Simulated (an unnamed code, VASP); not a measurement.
**TaS2 in two plane-wave programs**

Wanted: the spread between two codes on one cell, functional and k mesh.

Calculated with the unnamed code; plane waves, with VASP 6.6.1 beside it; single point at PBEsol.

### 1. Starting point

Symmetry: Fmm2, No. 42, orthorhombic system. Conventional cell: a = 3.293 Å, b = 22.500 Å, c = 5.679 Å, α = 90.00°, β = 90.00°, γ = 90.00°. Ta has 6 S at 2.87 to 2.91 Å nearest. S has 3 Ta at 2.87 to 2.91 Å nearest. Farther neighbours and most contacts between anions are not listed.

### 2. The unnamed code: single point, PBEsol

The unnamed code runs on its default PAW (the set named soft_2) files.

A single point gives forces, pressure and levels at one fixed geometry, so differences don't come from the geometry; what else differs is listed under the comparison.

input.yaml reads:

```yaml
crystal:
  lattice:
    - [0.0, 11.25, 2.8395]
    - [1.6465, 0.0, 2.8395]
    - [1.6465, 11.25, 0.0]
  atoms:
    - { symbol: Ta, position: [0.92, 0.92, 0.08] }
    - { symbol: S, position: [0.1656, 0.3584, 0.6416] }
    - { symbol: S, position: [0.3584, 0.1656, 0.8344] }
hamiltonian:
  xc: pbesol
  pseudopotentials: { kind: paw }
kpoints:
  mp_grid: { grid: [8, 8, 8] }
scf:
  occupations: { method: gaussian, width: 0.05 }
  n_extra_bands: 4
output:
  forces: true
  stress: true
  eigenvalues: true
```

Run with:

```sh
dft run input.yaml --threads 2 --pin off --max-ram 4608MiB --backend cpu --events-out ev --progress --plain --runs-dir out
```

Numbers of over 12 decimals in the logs are rounded to 6 here.

Output:

```text
basis.fft_grid_basis auto: the FFT boxes are laid along the combinations [[1, 0, -1], [0, 1, 0], [0, 0, 1]] of the cell's own vectors, 3.282, 3.282 and 11.370 Å long. The dense box has 24×24×80 points. Along the cell's own vectors, as sized, it would have 80×24×80, 3.33 times as many. basis.fft_grid_basis: typed keeps the cell's own vectors: state it where this run's energies or levels are differenced outside the engine with another run's, or held beside a run that keeps those vectors.
scf.n_extra_bands = 4 over 13 filled bands (N_el = 25.0): the run solves 17 bands
Engine: dft, aarch64-unknown-linux-gnu
Pseudopotentials: kind: paw
Pseudopotential: Ta, paw, valence charge 13, recommended cutoff 420 eV (normal), Ta.paw
Pseudopotential: S, paw, valence charge 6, recommended cutoff 420 eV (normal), S.paw
Functional definition: PBEsol
  exchange = pbesol_x
  correlation = pbesol_c
Crystal: 3 atoms, lattice volume = 105.193 Å³
Basis set: ecut = 420 eV, 2109 PW (Γ), FFT grids on a1−a3, a2, a3, exchange–correlation on 48×48×160 points (8 copies of the dense FFT grid, shifted against one another)
Bands: 17, of which v1, the nominal top of the filled ones, is band 13 counted from 1 (12 counted from 0)
Symmetry: 4 space group operations
Space group: Fmm2 (ITA 42), of the structure as read, at distance tolerance 4.7e-5 Å
k-points: 95 of 512 (time reversal used)
Non-local potential: Ta, projectors of the file, l = 0: 3, l = 1: 2, l = 2: 2, l = 3: 1
Non-local potential: S, projectors of the file, l = 0: 2, l = 1: 2, l = 2: 2
PAW form: soft (Blöchl's): semilocal exchange-correlation on the pseudo side does not see the compensation charge
PAW frozen core: Ta, regenerated for the run's functional, and the local potential with it (the file was generated under x = pbe(κ = 0.804, μ = 0.219515), c = pbe(β = 0.066725))
PAW frozen core: S, regenerated for the run's functional, and the local potential with it (the file was generated under x = pbe(κ = 0.804, μ = 0.219515), c = pbe(β = 0.066725))
PAW one-centre angular grid: Ta, 590 points (default); XC on 64 Gauss nodes
PAW one-centre angular grid: S, 110 points (default); XC on 64 Gauss nodes
Initial density: superposition of atomic densities (neutral atoms: chi_scale 0, normalization atom), corrected by the library's trained network
Initial wavefunctions: pseudopotential atomic-orbital guess
Functional: x = pbesol(κ = 0.804, μ = 0.123457), c = pbesol(β = 0.046)
SCF iter   1: F=—  HF=-11575.821414 eV  |F-HF|=—  |Δ(HF+E_count)|=         —  Δρ=7.81e-3  dr2=2.24e-1  ethr=1.77e-3  ⟨swp⟩=6.4  Hψ=9450  notcnv=0
preconditioner: auto → LDOS  [metal: Δε(μ)=0.044 eV  Ē_g=6.591 eV  σ=0.050 eV  W_gap=0.46  n_scr=6 (ndim 8)  ℏωp=14.9 eV  f_vac=0.329  D(μ)=4.36/eV (n_scr^D=42)  β→1.0]
SCF iter   2: F=—  HF=-11575.811220 eV  |F-HF|=—  |Δ(HF+E_count)|=   1.02e-2  Δρ=2.76e-3  dr2=8.16e-3  ethr=8.96e-4  ⟨swp⟩=1.0  Hψ=2377  notcnv=0
SCF iter   3: F=—  HF=-11575.810876 eV  |F-HF|=—  |Δ(HF+E_count)|=   3.45e-4  Δρ=2.01e-3  dr2=1.96e-2  ethr=3.26e-5  ⟨swp⟩=2.2  Hψ=2694  notcnv=0  defer=14
SCF iter   4: F=—  HF=-11575.809670 eV  |F-HF|=—  |Δ(HF+E_count)|=   1.21e-3  Δρ=2.38e-4  dr2=1.17e-4  ethr=3.26e-5  ⟨swp⟩=1.8  Hψ=1735  notcnv=0  defer=14
SCF iter   5: F=—  HF=-11575.809644 eV  |F-HF|=—  |Δ(HF+E_count)|=   2.61e-5  Δρ=7.33e-5  dr2=5.11e-6  ethr=4.69e-7  ⟨swp⟩=2.0  Hψ=2414  notcnv=0  defer=14
SCF iter   6: F=—  HF=-11575.809622 eV  |F-HF|=—  |Δ(HF+E_count)|=   2.16e-5  Δρ=2.09e-5  dr2=1.03e-6  ethr=2.04e-8  ⟨swp⟩=2.0  Hψ=2370  notcnv=0  defer=14
SCF iter   7: F=-11575.809622 eV  HF=-11575.809622 eV  |F-HF|=1.32e-8  |Δ(HF+E_count)|=   3.63e-8  Δρ=4.03e-6  dr2=2.69e-8  ethr=4.00e-10  ⟨swp⟩=5.4  Hψ=8335  notcnv=0
SCF 1 converged in 7 iterations: F = -11575.809622 eV  dr2 = 2.69e-8
  greatest PAW one-centre occupation: 1.000 electrons in one spin orbital (limit 2), on the Ta atom at site 0 (counted from 0), in its partial waves of l = 0
SCF converged after 7 iterations
Free energy (F): -11575.809622 eV
Harris-Foulkes:  -11575.809622 eV  (|F-HF|=1.32e-8)
Internal energy: -11575.800630 eV  (E = F + TS)
E sigma→0 (E₀):  -11575.805126 eV
Entropy (-TS):   -0.008992 eV (-2.997 meV/atom)
Fermi energy:    2.684756 eV
--- Per-component energies (eV) ---
  E_band       = -352.795830
  E_kinetic    = 559.693797
  E_local      = -3956.683222  (includes V_loc(G=0)·N_el)
  E_nonlocal   = 72.411660
  E_hartree    = 1731.010217
  E_xc         = -400.685153
  E_vxc        = -367.341559  (∫ρ·V_xc dr)
  E_paw        = -9438.823233  (= ΣΔE_a)
  E_vpaw       = -122.890179  (= ΣTr[D̂ρ^β])
  E_aug_tail   = 0.000157  (compensation charges beyond the density's cutoff)
  E_ewald      = -143.062399
  E_core_change = 0.337545  (= ΣΔE_core)
  E_smearing   = -0.008992  (= −TS)
  E_closure    = -0.000000  (closes the sum)
  Σ components = -11575.809622   (vs F -11575.809622, Δ=0.00e0)
--- Forces (eV/Å), atoms counted from 1 ---
  atom   1  Ta     0.00000000     0.00000000     0.00385025
  atom   2  S      0.00000000     4.04581587    -0.00192280
  atom   3  S      0.00000000    -4.04581587    -0.00192280
  max |Σ_I F_I| component: 4.64e-6 eV/Å
--- Stress (GPa, compression-positive) ---
      -11.058599       0.000000       0.000000
        0.000000     -26.735490       0.000000
        0.000000       0.000000     -10.702994
  P = ⅓ Tr σ = -16.1657 GPa (-161.657 kbar)
--- Band table (eV; the first three rows and the last of 95) ---
  k-point 0: bands = [... 9 lower, 2.4863, 2.4989, 3.1801, 3.3646, 4.6059, 4.7054, 5.5100, 5.6715]
  k-point 1: bands = [... 9 lower, 1.9188, 2.4927, 2.6533, 3.0131, 4.0651, 4.6650, 5.4133, 5.7040]
  k-point 2: bands = [... 9 lower, 1.0508, 2.0211, 2.4280, 2.8244, 3.8051, 5.0008, 5.3119, 5.8391]
  k-point 94: bands = [... 9 lower, 0.5377, 1.7279, 2.0278, 2.6047, 5.2461, 5.2628, 5.8400, 6.5563]
```

Wall time 13 s (2 threads of Arm Neoverse N1, shared host); peak memory 0.48 GiB; 25 s of CPU time.

The column dr2 measures how far the density is from self-consistency, as an energy; F and HF (Harris–Foulkes) agree once it is small.

The run ends at a pressure of -16.17 GPa, with forces up to 4.0 eV/Å.

### 3. VASP: single point, PBEsol

The same cell, functional, mesh and smearing now go to VASP, with its own data sets and cutoff.

Lines of VASP's logs that name or quote its potential files are left out.

INCAR reads:

```
SYSTEM = TaS2
PREC = Accurate
ENCUT = 400
EDIFF = 1E-05
NELM = 100
ISMEAR = 0
SIGMA = 0.05
LREAL = .FALSE.
ALGO = Normal
GGA = PS
NBANDS = 17
LASPH = .TRUE.
LORBIT = 11
LWAVE = .FALSE.
LCHARG = .FALSE.
KPAR = 4
```

POSCAR reads:

```
TaS2
1.0
    0.0000000000     11.2500000000      2.8395000000
    1.6465000000      0.0000000000      2.8395000000
    1.6465000000     11.2500000000      0.0000000000
Ta S
1 2
Direct
    0.9200000000      0.9200000000      0.0800000000
    0.1656000000      0.3584000000      0.6416000000
    0.3584000000      0.1656000000      0.8344000000
```

KPOINTS reads:

```
Automatic mesh
0
Gamma
8 8 8
0 0 0
```

Potentials, in the order of the species: Ta_pv and S (PBE family, release 64).

Run with:

```sh
mpirun -np 4 vasp_std
```

Output:

```text
[banner, memory and clock lines left out]
running    4 mpi-ranks, on    1 nodes
 distrk:  each k-point on    1 cores,    4 groups
 distr:  one band on    1 cores,    1 groups

 POSCAR found type information on POSCAR TaS
 POSCAR found :  2 types and       3 ions
|                                                                             |
|               ----> ADVICE to this user running VASP <----                  |
|                                                                             |
|     You enforced a specific xc type in the INCAR file but a different       |
|     [... a line on the potential file left out ...]
|     I HOPE YOU KNOW WHAT YOU ARE DOING!                                     |
|                                                                             |

 LDA part: xc-table for (Slater+PW92), standard interpolation
 POSCAR, INCAR and KPOINTS ok, starting setup
 FFT: planning ... GRIDC
 FFT: planning ... GRID_SOFT
 FFT: planning ... GRID
 WAVECAR not read
 entering main loop
       N       E                     dE             d eps       ncg     rms          rms(c)
DAV:   1     0.102155861456E+03    0.10216E+03   -0.91066E+03  3686   0.927E+02
DAV:   2    -0.156079197633E+02   -0.11776E+03   -0.11598E+03  4278   0.224E+02
DAV:   3    -0.228173437169E+02   -0.72094E+01   -0.70915E+01  4350   0.507E+01
DAV:   4    -0.229641462234E+02   -0.14680E+00   -0.14606E+00  4237   0.757E+00
DAV:   5    -0.229680364203E+02   -0.38902E-02   -0.38864E-02  4350   0.121E+00    0.112E+01
DAV:   6    -0.231698696597E+02   -0.20183E+00   -0.38449E+01  3901   0.208E+01    0.935E+00
DAV:   7    -0.209432510705E+02    0.22266E+01   -0.13243E+01  3792   0.134E+01    0.392E+00
DAV:   8    -0.208285619762E+02    0.11469E+00   -0.80434E-01  3634   0.550E+00    0.853E-01
DAV:   9    -0.208254321718E+02    0.31298E-02   -0.23565E-02  4129   0.967E-01    0.586E-01
DAV:  10    -0.208229865306E+02    0.24456E-02   -0.18550E-03  4073   0.287E-01    0.301E-01
DAV:  11    -0.208215123378E+02    0.14742E-02   -0.27575E-03  3925   0.276E-01    0.732E-02
DAV:  12    -0.208216182683E+02   -0.10593E-03   -0.31115E-04  3688   0.809E-02    0.426E-02
DAV:  13    -0.208216286442E+02   -0.10376E-04   -0.87905E-04  3961   0.111E-01    0.345E-02
DAV:  14    -0.208216302960E+02   -0.16519E-05   -0.91250E-05  3624   0.556E-02
   1 F= -.20821630E+02 E0= -.20817134E+02  d E =-.899326E-02
```

From OUTCAR (step 3):

```text
ion  position               nearest neighbor table
   1  0.920  0.920  0.080-   2 2.87   3 2.87   2 2.87   3 2.87   2 2.91   3 2.91
   2  0.166  0.358  0.642-   1 2.87   1 2.87   1 2.91
   3  0.358  0.166  0.834-   1 2.87   1 2.87   1 2.91

  LATTYP: Found a face centered orthorhombic cell.
 ALAT       =     3.2930000000
 B/A-ratio  =     1.7245672639
 C/A-ratio  =     6.8326753720

 Subroutine GETGRP returns: Found  4 space group operations
 (whereof  4 operations were pure point group operations)

The static configuration has the point symmetry C_2v.

 Found     95 irreducible k-points:

   k-points           NKPTS =     95   k-points in BZ     NKDIM =     95   number of bands    NBANDS=     17

   dimension x,y,z NGX =    80 NGY =   24 NGZ =   80
   dimension x,y,z NGXF=   160 NGYF=   48 NGZF=  160

   ENCUT  =  400.0 eV  29.40 Ry    5.42 a.u.  18.92  5.35 18.54*2*pi/ulx,y,z

   NELECT =      23.0000    total number of electrons

 k-points in reciprocal lattice and weights: Automatic mesh
   0.00000000  0.00000000  0.00000000       0.002
   0.12500000  0.00000000  0.00000000       0.016
   0.25000000  0.00000000  0.00000000       0.016
   0.37500000  0.00000000  0.00000000       0.016
   0.50000000  0.00000000  0.00000000       0.008
   0.12500000  0.12500000  0.00000000       0.004
   0.25000000  0.12500000  0.00000000       0.016
   0.37500000  0.12500000  0.00000000       0.016
   0.50000000  0.12500000  0.00000000       0.016
[...]
-0.12500000  0.37500000  0.50000000       0.004
   0.00000000  0.50000000  0.50000000       0.002

 average (electrostatic) potential at core
       1 -43.3242       2 -91.2331       3 -91.2331

 E-fermi :  -0.0359

 k-point     1 :       0.0000    0.0000    0.0000
  band No.  band energies     occupation
    ...
      6      -5.3648      2.00000
      7      -2.5212      2.00000
      8      -0.9710      2.00000
      9      -0.2341      2.00000
     10      -0.2215      2.00000
     11       0.4594      0.00000
     12       0.6439      0.00000
     13       1.8836      0.00000
     14       1.9828      0.00000
     15       2.7837      0.00000
    ...

 k-point     2 :       0.1250    0.0000    0.0000
  band No.  band energies     occupation
    ...
      7      -2.5277      2.00000
      8      -0.9511      2.00000
      9      -0.8035      2.00000
     10      -0.2285      2.00000
     11      -0.0671      1.62221
     12       0.2924      0.00000
     13       1.3438      0.00000
     14       1.9419      0.00000
     15       2.6885      0.00000
     16       2.9774      0.00000
    ...

 k-point     3 :       0.2500    0.0000    0.0000
  band No.  band energies     occupation
    ...
      7      -2.6278      2.00000
      8      -2.3783      2.00000
      9      -1.6727      2.00000
     10      -0.7011      2.00000
     11      -0.2929      2.00000
     12       0.1041      0.00007
     13       1.0849      0.00000
     14       2.2759      0.00000
     15       2.5904      0.00000
     16       3.1121      0.00000
    ...

  Total       -7.2821367    -17.5571173     -7.0483340      0.0000000      0.0000000      0.0000000
  in kB     -110.9132116   -267.4100148   -107.3521952      0.0000000      0.0000000      0.0000000
  external PRESSURE =    -161.8918072 kB  Pullay stress =       0.0000000 kB

  energy-cutoff  :      400.00
  volume of cell :      105.19
      direct lattice vectors                 reciprocal lattice vectors
     0.000000000 11.250000000  2.839500000    -0.303674461  0.044444444  0.176087339
     1.646500000  0.000000000  2.839500000     0.303674461 -0.044444444  0.176087339
     1.646500000 11.250000000  0.000000000     0.303674461  0.044444444 -0.176087339

 POSITION                                       TOTAL-FORCE (eV/Angst)
 -----------------------------------------------------------------------------------
      1.64650     11.25000      5.22468         0.000000      0.000000      0.004250
      1.64650      9.08100      1.48790         0.000000      4.045533     -0.002125
      1.64650     13.41900      1.48790         0.000000     -4.045533     -0.002125
 -----------------------------------------------------------------------------------
    total drift:                                0.000005     -0.000003      0.000332

  FREE ENERGIE OF THE ION-ELECTRON SYSTEM (eV)
  ---------------------------------------------------
  free  energy   TOTEN  =       -20.8216302960 eV

  energy  without entropy=      -20.8126370319  energy(sigma->0) =      -20.81713366

 total charge
# of ion       s       p       d       tot
------------------------------------------
    1        0.264   6.083   2.063   8.410
    2        1.379   2.135   0.000   3.514
    3        1.379   2.135   0.000   3.514
--------------------------------------------------
tot          3.022  10.353   2.063  15.438

[... 3 further parts left out ...]
```

This run has no spin polarisation. Its electron count is odd, so without a moment it is a metal by construction.

### 4. Side by side

Known differences besides the PAW data sets themselves: the data sets hold 25 valence electrons in the unnamed code (default PAW (the set named soft_2) files) and 23 in VASP; the cutoff is 420 eV in the unnamed code and 400 eV in VASP; the unnamed code makes its cores anew for this functional, VASP keeps those of its PBE data sets. Total energies have different zeros and are not compared.

Compared:

| quantity | unnamed code | VASP | difference |
| --- | --- | --- | --- |
| pressure (GPa) | -16.17 | -16.19 | +0.02 |

Forces (eV/Å; atoms numbered as in POSCAR):

| atom | unnamed code x, y, z | VASP x, y, z |
| --- | --- | --- |
| Ta1 | 0.000, 0.000, 0.004 | 0.000, 0.000, 0.004 |
| S2 | 0.000, 4.046, -0.002 | 0.000, 4.046, -0.002 |
| S3 | 0.000, -4.046, -0.002 | 0.000, -4.046, -0.002 |

The forces differ by 0.2 meV/Å r.m.s., which is 0.0 % of the r.m.s. force of 1.91 eV/Å (both taken over all components). The unnamed code's pressure holds a Pulay correction of 0.01 GPa; VASP's holds none.

### 5. Summary of results

```
r.m.s. force difference (single point, PBEsol) : 0.011 % of the r.m.s. force
```

The r.m.s. force difference is 0.011 % of the r.m.s. force (single point, PBEsol), within the 3 % picked in this series as the mark of a large difference. How closely two codes agree says nothing of how well the functional describes the real material.

[Lines on the potential files, build, host, timing and source positions are cut from VASP's logs without a mark.]

[Logs are printed without paths, hosts, clocks, repeated set-up lines and the standing remarks that a program may print on its own settings, such as how far it seeks lower states.]

[Hosts, paths, dates, database ids (printed as entryN), source tags and the programs' standing remarks are cut or masked in the printed files.]
